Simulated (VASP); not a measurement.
# MgAu (Pm-3m) in VASP: electric field gradients with PBE

Aim: the electric field gradients of MgAu with PBE.

All numbers are computed with VASP 6.6.1; they aren't measurements. Logs are shortened: lines on timing, memory, paths and dates and some standing lists are left out, and cuts for length are marked.

### Step 1. The undisturbed crystal

The structure is cubic, space group Pm-3m (No. 221). The conventional cell has a = 3.259 Å, b = 3.259 Å, c = 3.259 Å, α = 90.00°, β = 90.00°, γ = 90.00°. Mg (site symmetry m-3m) has 8 Au at 2.82 Å as nearest neighbours. Around Au (site symmetry m-3m) lie 8 Mg at 2.82 Å.

### Step 2. Electric field gradients, PBE (volume scaled by 0.975, PAW files)

INCAR

```
SYSTEM = MgAu
  PREC = Accurate
  ENCUT = 520
  EDIFF = 1E-8
  ISMEAR = -1
  SIGMA = 0.05
  LREAL = .False.
  LASPH = .True.
  NELM = 100
  ALGO = Fast
  ISIF = 2
  LWAVE = .False.
  LCHARG = .False.
  GGA = PE
  LEFG = .True.
  NBANDS = 14
```

KPOINTS

```
regular mesh
0
Gamma
  13 13 13
  0 0 0
```

POSCAR

```
MgAu
1.0
    3.2316121505      0.0000000000      0.0000000000
    0.0000000000      3.2316121505      0.0000000000
    0.0000000000      0.0000000000      3.2316121505
Mg Au
1 1
Direct
    0.5000000000      0.5000000000      0.5000000000
    0.0000000000      0.0000000000      0.0000000000
```

Potentials or basis: VASP PAW PBE potentials, release 64 (Mg, Au).

On the command line:

```sh
> cat potpaw_PBE.64/Mg/POTCAR potpaw_PBE.64/Au/POTCAR > POTCAR
> mpirun -np 1 vasp_std > vasp.out
```

OUTCAR:

```text
SYSTEM = MgAu
   PREC = Accurate
   ENCUT = 520
   EDIFF = 1E-8
   ISMEAR = -1
   LREAL = .False.
   LASPH = .True.
   NELM = 100
   ISIF = 2
   GGA = PE

 ion  position               nearest neighbor table
   1  0.500  0.500  0.500-   2 2.80   2 2.80   2 2.80   2 2.80   2 2.80   2 2.80   2 2.80   2 2.80

   2  0.000  0.000  0.000-   1 2.80   1 2.80   1 2.80   1 2.80   1 2.80   1 2.80   1 2.80   1 2.80

  LATTYP: Found a simple cubic cell.
 ALAT       =     3.2316121505

  Lattice vectors:

 A1 = (   3.2316121505,   0.0000000000,   0.0000000000)
 A2 = (   0.0000000000,   3.2316121505,   0.0000000000)
 A3 = (   0.0000000000,   0.0000000000,   3.2316121505)

Analysis of symmetry for initial positions (statically):
=====================================================================
 Subroutine PRICEL returns:
 Original cell was already a primitive cell.

 Routine SETGRP: Setting up the symmetry group for a
 simple cubic supercell.

 Subroutine GETGRP returns: Found 48 space group operations
 (whereof 48 operations were pure point group operations)
 out of a pool of 48 trial point group operations.

The static configuration has the point symmetry O_h .

Analysis of symmetry for dynamics (positions and initial velocities):
=====================================================================
 Subroutine PRICEL returns:
 Original cell was already a primitive cell.

 Routine SETGRP: Setting up the symmetry group for a
 simple cubic supercell.

 Subroutine GETGRP returns: Found 48 space group operations
 (whereof 48 operations were pure point group operations)
 out of a pool of 48 trial point group operations.

The dynamic configuration has the point symmetry O_h .

 Subroutine INISYM returns: Found 48 space group operations
 (whereof 48 operations are pure point group operations),
 and found     1 'primitive' translations

----------------------------------------------------------------------------------------

                                     Primitive cell

  volume of cell :      33.7488

  direct lattice vectors                    reciprocal lattice vectors
     3.231612151  0.000000000  0.000000000     0.309443075  0.000000000  0.000000000
     0.000000000  3.231612151  0.000000000     0.000000000  0.309443075  0.000000000
     0.000000000  0.000000000  3.231612151     0.000000000  0.000000000  0.309443075

  length of vectors
[... 139 lines left out ...]
  band No.  band energies     occupation
      1      -2.1496      2.00000
      2       1.2092      2.00000
      3       1.2092      2.00000
      4       3.0573      2.00000
      5       3.0573      2.00000
      6       3.0573      2.00000
      7      12.6740      0.00000
      8      12.6740      0.00000
      9      12.6740      0.00000
     10      16.2002      0.00000
     11      16.2002      0.00000
     12      17.7293      0.00000
     13      24.7646      0.00000
     14      24.7646      0.00000
[... 377 lines left out ...]
      1       0.7120      2.00000
      2       1.2498      2.00000
      3       2.4851      2.00000
      4       2.5457      2.00000
      5       2.6405      2.00000
      6       3.2630      2.00000
      7       6.8031      1.99895
      8       9.4069      0.00000
      9      13.3123      0.00000
     10      17.3733      0.00000
     11      18.2415      0.00000
     12      20.0355      0.00000
     13      20.5081      0.00000
     14      22.8633      0.00000

 [... further k-points ...]

------------------------ aborting loop because EDIFF is reached ----------------------------------------

  FORCE on cell =-STRESS in cart. coord.  units (eV):
  Direction    XX          YY          ZZ          XY          YZ          ZX
  --------------------------------------------------------------------------------------
  -------------------------------------------------------------------------------------
  Total        1.2873885      1.2873885      1.2873885     -0.0000000     -0.0000000      0.0000000
  in kB       61.1170699     61.1170699     61.1170699     -0.0000000     -0.0000000      0.0000000
  external PRESSURE =      61.1170699 kB  Pullay stress =       0.0000000 kB

 VOLUME and BASIS-vectors are now :
 -----------------------------------------------------------------------------
  energy-cutoff  :      520.00
  volume of cell :       33.75
      direct lattice vectors                 reciprocal lattice vectors
     3.231612151  0.000000000  0.000000000     0.309443075  0.000000000  0.000000000
     0.000000000  3.231612151  0.000000000     0.000000000  0.309443075  0.000000000
     0.000000000  0.000000000  3.231612151     0.000000000  0.000000000  0.309443075

 POSITION                                       TOTAL-FORCE (eV/Angst)
 -----------------------------------------------------------------------------------
      1.61581      1.61581      1.61581         0.000000      0.000000      0.000000
      0.00000      0.00000      0.00000         0.000000      0.000000      0.000000
 -----------------------------------------------------------------------------------
    total drift:                                0.000000      0.000000      0.000000

  FREE ENERGIE OF THE ION-ELECTRON SYSTEM (eV)
  ---------------------------------------------------
  free  energy   TOTEN  =        -5.9158634159 eV

  energy  without entropy=       -5.9105119874  energy(sigma->0) =       -5.91318770

 Electric field gradients (V/A^2)
---------------------------------------------------------------------
 ion       V_xx      V_yy      V_zz      V_xy      V_xz      V_yz
---------------------------------------------------------------------
   1      -0.000     0.000     0.000     0.000     0.000     0.000
   2      -0.000    -0.000     0.000     0.000     0.000     0.000
---------------------------------------------------------------------

 Electric field gradients after diagonalization (V/A^2)
 (convention: |V_zz| > |V_xx| > |V_yy|)
----------------------------------------------------------------------
 ion       V_xx      V_yy      V_zz     asymmetry (V_yy - V_xx)/ V_zz
----------------------------------------------------------------------
   1       0.000     0.000    -0.000       0.498
   2       0.000    -0.000    -0.000       1.373
----------------------------------------------------------------------

           NMR quadrupolar parameters

 Cq : quadrupolar parameter    Cq=e*Q*V_zz/h
 eta: asymmetry parameters     (V_yy - V_xx)/ V_zz
 Q  : nuclear electric quadrupole moment in mb (millibarn)
----------------------------------------------------------------------
 ion       Cq(MHz)       eta       Q (mb)
----------------------------------------------------------------------
   1      -0.000       0.498       1.000
   2      -0.000       1.373       1.000
----------------------------------------------------------------------
```

Wall time 14 s (1 thread of Intel Xeon 6975P-C (Granite Rapids), shared host); peak memory 0.17 GiB.

What came out:

```yaml
Free_energy: -5.9159 eV
Pressure: 6.1 GPa
Band_gap_on_the_k_mesh: none (metal or under the smearing width)
```

Electric field gradients, principal values (V/Å²):
```
atom    Vxx    Vyy    Vzz
1 Mg  0.000  0.000  0.000
2 Au  0.000  0.000  0.000
```
